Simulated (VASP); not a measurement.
RbBe2BO3F2:

```xyz
9
Lattice="2.2193 1.2813 6.6067 -2.2193 1.2813 6.6067 0.0000 -2.5627 6.6067" Properties=species:S:1:pos:R:3 pbc="T T T"
Rb    0.0000    0.0000    0.0000
F     0.0000    0.0000   14.4224
F     0.0000    0.0000    5.3976
O    -0.6837    1.1842    9.9100
O     1.3673    0.0000    9.9100
O    -0.6837   -1.1842    9.9100
B     0.0000    0.0000    9.9100
Be    0.0000    0.0000   15.9525
Be    0.0000    0.0000    3.8675
```

- Program: VASP 6.6.1
- Task: single point
- Functional: PBE
- Potentials or basis: VASP PAW PBE potentials, release 64 (Rb_sv, F, O, B, Be)
- Cutoff: 520 eV
- k mesh: 7 × 7 × 7
- Occupations: fermi-dirac, width 0.05 eV
- Spin: no spin polarisation

On this cell: pressure 3.4 GPa; largest force 0.426 eV/Å; band gap on the k mesh 6.19 eV, indirect (least direct gap 6.20 eV).

The same run follows on a disturbed copy (atoms moved at random, drawn with an rms of 0.05 Å):

```xyz
9
Lattice="2.2193 1.2813 6.6067 -2.2193 1.2813 6.6067 0.0000 -2.5627 6.6067" Properties=species:S:1:pos:R:3 pbc="T T T"
Rb    0.0080   -0.0318   -0.0403
F    -0.0128    0.0221   14.4200
F     0.0355    0.0452    5.4548
O    -0.7294    1.1809    9.9195
O     1.3707    0.0440    9.9122
O    -0.7001   -1.2411    9.8982
B     0.0077   -0.0199    9.9159
Be   -0.0372   -0.0312   15.9649
Be   -0.0137   -0.0573    3.8917
```

**Question.** What changes?

**Answer.** 

Forces in eV/Å, atoms in the order of the input:
```
Rb   0.019  0.116  0.147
F   -0.103 -0.108  0.083
F   -0.156 -0.274 -0.354
O    0.827 -0.898 -0.022
O   -0.341 -1.483 -0.072
O    0.680  1.335  0.208
B   -1.529 -0.049 -0.071
Be   0.362  0.296 -0.280
Be   0.240  1.065  0.361
```

Stress tensor (GPa, compression positive):
```
 3.02 -0.03  0.06
-0.03  0.72  0.23
 0.06  0.23  1.14
```

Caveats: an odd mesh through Γ misses points on the zone boundary, where band edges often lie.

Of two timed runs behind this (PBE single point; inputs of 9 atoms), the shorter took 4 min of wall time and the longer 15 min, on one MPI rank of Intel Xeon 6975P-C (Granite Rapids). Launch command: `mpirun -np 1 vasp_std > vasp.out`. The hosts were shared, so the times are rough.
